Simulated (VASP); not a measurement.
# LaGe (Cmcm) in VASP: single point with r2SCAN

Aim: the single point of LaGe with r2SCAN.

All numbers are computed with VASP 6.6.1; they aren't measurements. Logs are shortened: lines on timing, memory, paths and dates and some standing lists are left out, and cuts for length are marked.

## Step 1: The cell of the first run

It takes space group Cmcm (No. 63, orthorhombic). The conventional cell has a = 4.591 Å, b = 13.825 Å, c = 6.787 Å, α = 90.00°, β = 90.00°, γ = 90.00°. Within 3.5 Å of Ge (site symmetry m) lie 2 Ge at 2.62 to 2.84 Å and 7 La at 3.17 to 3.33 Å. Within 4.2 Å of La (site symmetry m2m) lie 8 Ge at 3.18 to 3.33 Å and 7 La at 3.64 to 4.19 Å. Within 4.2 Å of La (site symmetry m2m) lie 6 Ge at 3.17 to 3.20 Å and 9 La at 3.77 to 4.19 Å.

## Step 2: Single point, r2SCAN

The input, POSCAR:

```
LaGe
1.0
    4.5911528464      0.0000000000      0.0000000000
    2.2955764232     -6.9123303540      0.0000000000
    0.0000000000      0.0000000000     -6.7869425701
Ge La
4 4
Direct
    0.4012954498      0.1974091004      0.4430347427
    0.5987045502      0.8025908996      0.9430347427
    0.5987045502      0.8025908996      0.5569652573
    0.4012954498      0.1974091004      0.0569652573
    0.0474043278      0.9051913444      0.2500000000
    0.9525956722      0.0948086556      0.7500000000
    0.2255381492      0.5489237015      0.7500000000
    0.7744618508      0.4510762985      0.2500000000
```

The input, INCAR.step1:

```
  ALGO = Normal
  EDIFF = 1E-4
  ENCUT = 520
  GGA = PE
  ISMEAR = -1
  LASPH = True
  LCHARG = False
  LREAL = False
  LWAVE = True
  NBANDS = 60
  NELM = 100
  PREC = Accurate
  SIGMA = 0.1
```

The input, INCAR.step2:

```
  ALGO = Normal
  EDIFF = 1E-7
  ENCUT = 520
  ISIF = 2
  ISMEAR = -1
  ISTART = 1
  LASPH = True
  LCHARG = False
  LMIXTAU = True
  LREAL = False
  LWAVE = False
  METAGGA = R2SCAN
  NBANDS = 60
  NELM = 100
  PREC = Accurate
  SIGMA = 0.1
```

The input, KPOINTS:

```
k-points
0
Gamma
  4 4 3
```

Potentials or basis: VASP PAW PBE potentials, release 64 (Ge_d, La).

On the command line:

```
$ cat potpaw_PBE.64/Ge_d/POTCAR potpaw_PBE.64/La/POTCAR > POTCAR
$ cp INCAR.step1 INCAR
$ mpirun -np 1 vasp_std > vasp.out
$ cp INCAR.step2 INCAR
$ mpirun -np 1 vasp_std > vasp.out
```

OUTCAR:

```text
EDIFF = 1E-7
   ENCUT = 520
   ISIF = 2
   ISMEAR = -1
   ISTART = 1
   LASPH = True
   LREAL = False
   METAGGA = R2SCAN
   NELM = 100
   PREC = Accurate

 ion  position               nearest neighbor table
   1  0.401  0.197  0.443-   4 2.62   3 2.84   8 3.17   8 3.17   6 3.18   6 3.18   7 3.20
   2  0.599  0.803  0.943-   3 2.62   4 2.84   7 3.17   7 3.17   5 3.18   5 3.18   8 3.20
   3  0.599  0.803  0.557-   2 2.62   1 2.84   7 3.17   7 3.17   5 3.18   5 3.18   8 3.20
   4  0.401  0.197  0.057-   1 2.62   2 2.84   8 3.17   8 3.17   6 3.18   6 3.18   7 3.20
   5  0.047  0.905  0.250-   2 3.18   3 3.18   2 3.18   3 3.18   6 3.64   6 3.64
   6  0.953  0.095  0.750-   1 3.18   4 3.18   1 3.18   4 3.18   5 3.64   5 3.64
   7  0.226  0.549  0.750-   2 3.17   3 3.17   2 3.17   3 3.17   1 3.20   4 3.20
   8  0.774  0.451  0.250-   1 3.17   4 3.17   1 3.17   4 3.17   3 3.20   2 3.20

  LATTYP: Found a base centered orthorhombic cell.
 ALAT       =     4.5911528464
 B/A-ratio  =     3.0111523555
 C/A-ratio  =     1.4782654373

  Lattice vectors:

 A1 = (   2.2955764232,   6.9123303540,   0.0000000000)
 A2 = (   2.2955764232,  -6.9123303540,   0.0000000000)
 A3 = (   0.0000000000,   0.0000000000,  -6.7869425701)

Analysis of symmetry for initial positions (statically):
=====================================================================
 Subroutine PRICEL returns:
 Original cell was already a primitive cell.

 Routine SETGRP: Setting up the symmetry group for a
 base centered orthorhombic supercell.

 Subroutine GETGRP returns: Found  8 space group operations
 (whereof  4 operations were pure point group operations)
 out of a pool of  8 trial point group operations.

The static configuration has the point symmetry C_2h.
 The point group associated with its full space group is D_2h.

Analysis of symmetry for dynamics (positions and initial velocities):
=====================================================================
 Subroutine PRICEL returns:
 Original cell was already a primitive cell.

 Routine SETGRP: Setting up the symmetry group for a
 base centered orthorhombic supercell.

 Subroutine GETGRP returns: Found  8 space group operations
 (whereof  4 operations were pure point group operations)
 out of a pool of  8 trial point group operations.

The dynamic configuration has the point symmetry C_2h.
 The point group associated with its full space group is D_2h.

 Subroutine INISYM returns: Found  8 space group operations
 (whereof  4 operations are pure point group operations),
 and found     1 'primitive' translations

[... 104 lines left out ...]
   TEBEG  =    0.0;   TEEND  =   0.0 temperature during run
   PSTRESS=    0.0 pullay stress
   NELECT =     100.0000    total number of electrons
   NUPDOWN=      -1.0000    fix difference up-down
   EMIN   =  10.00;   EMAX   =-10.00  energy-range for DOS
   EFERMI =   0.00;   METHOD = LEGACY
   ISMEAR =    -1;   SIGMA  =   0.10  broadening in eV -4-tet -1-fermi 0-gaus
   EFERMI_NEDOS =   21; number of points for ismear=-14 and -15
   IALGO  =     38    algorithm
   IMIX   =      4    mixing-type and parameters
     AMIX     =   0.40;   BMIX     =  1.00
     AMIX_MAG =   1.60;   BMIX_MAG =  1.00
  volume/ion in A,a.u.               =      26.92       181.69
  Fermi-wavevector in a.u.,A,eV,Ry     =   1.267656  2.395522 21.863900  1.606951
  Thomas-Fermi vector in A             =   2.400792
   LORBIT       =      0    0 simple, 1 ext, 2 COOP (PROOUT), +10 PAW based schemes
   METAGGA = R2SCAN    functional components
   LHFCALC =     F    Hartree Fock is set to
   AEXX    =    0.0000 exact exchange contribution
   IVDW    =     0    specifies the selected vdW correction
   LEPSILON=     F    determine dielectric tensor
   LRPA    =     F    only Hartree local field effects (RPA)
 non-spin polarized calculation
  energy-cutoff  :      520.00
  volume of cell :      215.39
 maximum number of plane-waves:      5829
 NGX is ok and might be reduce to    36
   NGX = 17   NGY = 27   NGZ = 25

 number of electron     100.0000023 magnetization

 Free energy of the ion-electron system (eV)
  ---------------------------------------------------
  ext. energy  EPLUGINS =         0.00000000
  ---------------------------------------------------
  free energy    TOTEN  =      -182.11519260 eV

  energy without entropy =     -181.93756526  energy(sigma->0) =     -182.02637893

 E-fermi :   7.7604     XC(G=0): -10.9963

 val. band max:        7.7172490930   @ k =   0.2500  -0.0000   0.0000
 cond. band min:       7.7862889182   @ k =   0.0000   0.2500   0.3333
 fundamental gap:      0.0690398252
 Fermi energy:         7.7604237954

 k-point     1 :       0.0000    0.0000    0.0000
  band No.  band energies     occupation
      1     -26.1946      2.00000
      2     -26.0961      2.00000
      3     -26.0792      2.00000
      4     -26.0376      2.00000
      5     -17.0925      2.00000
      6     -17.0779      2.00000
[... 871 lines left out ...]
     59       9.7484      0.00000
     60       9.8489      0.00000

------------------------ aborting loop because EDIFF is reached ----------------------------------------

  FORCE on cell =-STRESS in cart. coord.  units (eV):
  Direction    XX          YY          ZZ          XY          YZ          ZX
  --------------------------------------------------------------------------------------
  -------------------------------------------------------------------------------------
  Total       -0.2467342     -0.1252692     -0.1846316      0.0000000     -0.0000000      0.0000000
  in kB       -1.8353525     -0.9318249     -1.3733970      0.0000000     -0.0000000      0.0000000
  external PRESSURE =      -1.3801915 kB  Pullay stress =       0.0000000 kB

 VOLUME and BASIS-vectors are now :
 -----------------------------------------------------------------------------
  energy-cutoff  :      520.00
  volume of cell :      215.39
      direct lattice vectors                 reciprocal lattice vectors
     4.591152846  0.000000000  0.000000000     0.217810217  0.072334506  0.000000000
     2.295576423 -6.912330354  0.000000000     0.000000000 -0.144669012  0.000000000
     0.000000000  0.000000000 -6.786942570     0.000000000  0.000000000 -0.147341751

 POSITION                                       TOTAL-FORCE (eV/Angst)
 -----------------------------------------------------------------------------------
      2.29558     -1.36456     -3.00685         0.000000     -0.002996     -0.004077
      4.59115     -5.54777     -6.40032         0.000000      0.002996     -0.004077
      4.59115     -5.54777     -3.78009         0.000000      0.002996      0.004077
      2.29558     -1.36456     -0.38662        -0.000000     -0.002996      0.004077
      2.29558     -6.25698     -1.69674        -0.000000     -0.004931     -0.000000
      4.59115     -0.65535     -5.09021         0.000000      0.004931     -0.000000
      2.29558     -3.79434     -5.09021         0.000000     -0.003877     -0.000000
      4.59115     -3.11799     -1.69674         0.000000      0.003877      0.000000
 -----------------------------------------------------------------------------------
    total drift:                               -0.000000      0.000000     -0.000000

  FREE ENERGIE OF THE ION-ELECTRON SYSTEM (eV)
  ---------------------------------------------------
  free  energy   TOTEN  =      -182.1151926001 eV

  energy  without entropy=     -181.9375652623  energy(sigma->0) =     -182.02637893
```

Run time: 25 min. Hardware: 1 thread of Intel Xeon Platinum 8259CL at 2.50GHz (Skylake/Cascade Lake), shared host; peak memory 0.45 GiB.

Results:

```
Free energy            : -182.1152 eV
Pressure               : -0.1 GPa
Largest force          : 0.005 eV/Å
Band gap on the k mesh : zero (bands 50 and 51 overlap by 0.61 eV)
```

Forces on the atoms (eV/Å):
```
Ge   0.000 -0.003 -0.004
Ge   0.000  0.003 -0.004
Ge   0.000  0.003  0.004
Ge   0.000 -0.003  0.004
La   0.000 -0.005  0.000
La   0.000  0.005  0.000
La   0.000 -0.004  0.000
La   0.000  0.004  0.000
```

Levels at points of the mesh, in eV from the Fermi level:
| k point | band 47 | band 48 | band 49 | band 50 | band 51 | band 52 | band 53 | band 54 |
| --- | --- | --- | --- | --- | --- | --- | --- | --- |
| (0.00, 0.00, 0.00) | -1.44 | -1.00 | -0.87 | -0.05 | 0.32 | 0.73 | 1.16 | 1.17 |
| (0.50, 0.00, 0.00) | -1.69 | -1.01 | -0.37 | -0.24 | 0.65 | 0.75 | 1.51 | 1.62 |
| (0.00, 0.50, 0.00) | -1.79 | -1.57 | -0.64 | 0.09 | 0.49 | 0.50 | 1.15 | 1.26 |

Caveat: the k points lie up to 0.36 Å⁻¹ apart, too coarse for converged energies and pressures of a metal; the PAW data sets were made with another functional, which shifts forces and pressure a little; spin-orbit coupling is left out, which moves the levels of the heavy elements.

The gap in the log of VASP goes by the Fermi energy; the results here count the filled bands.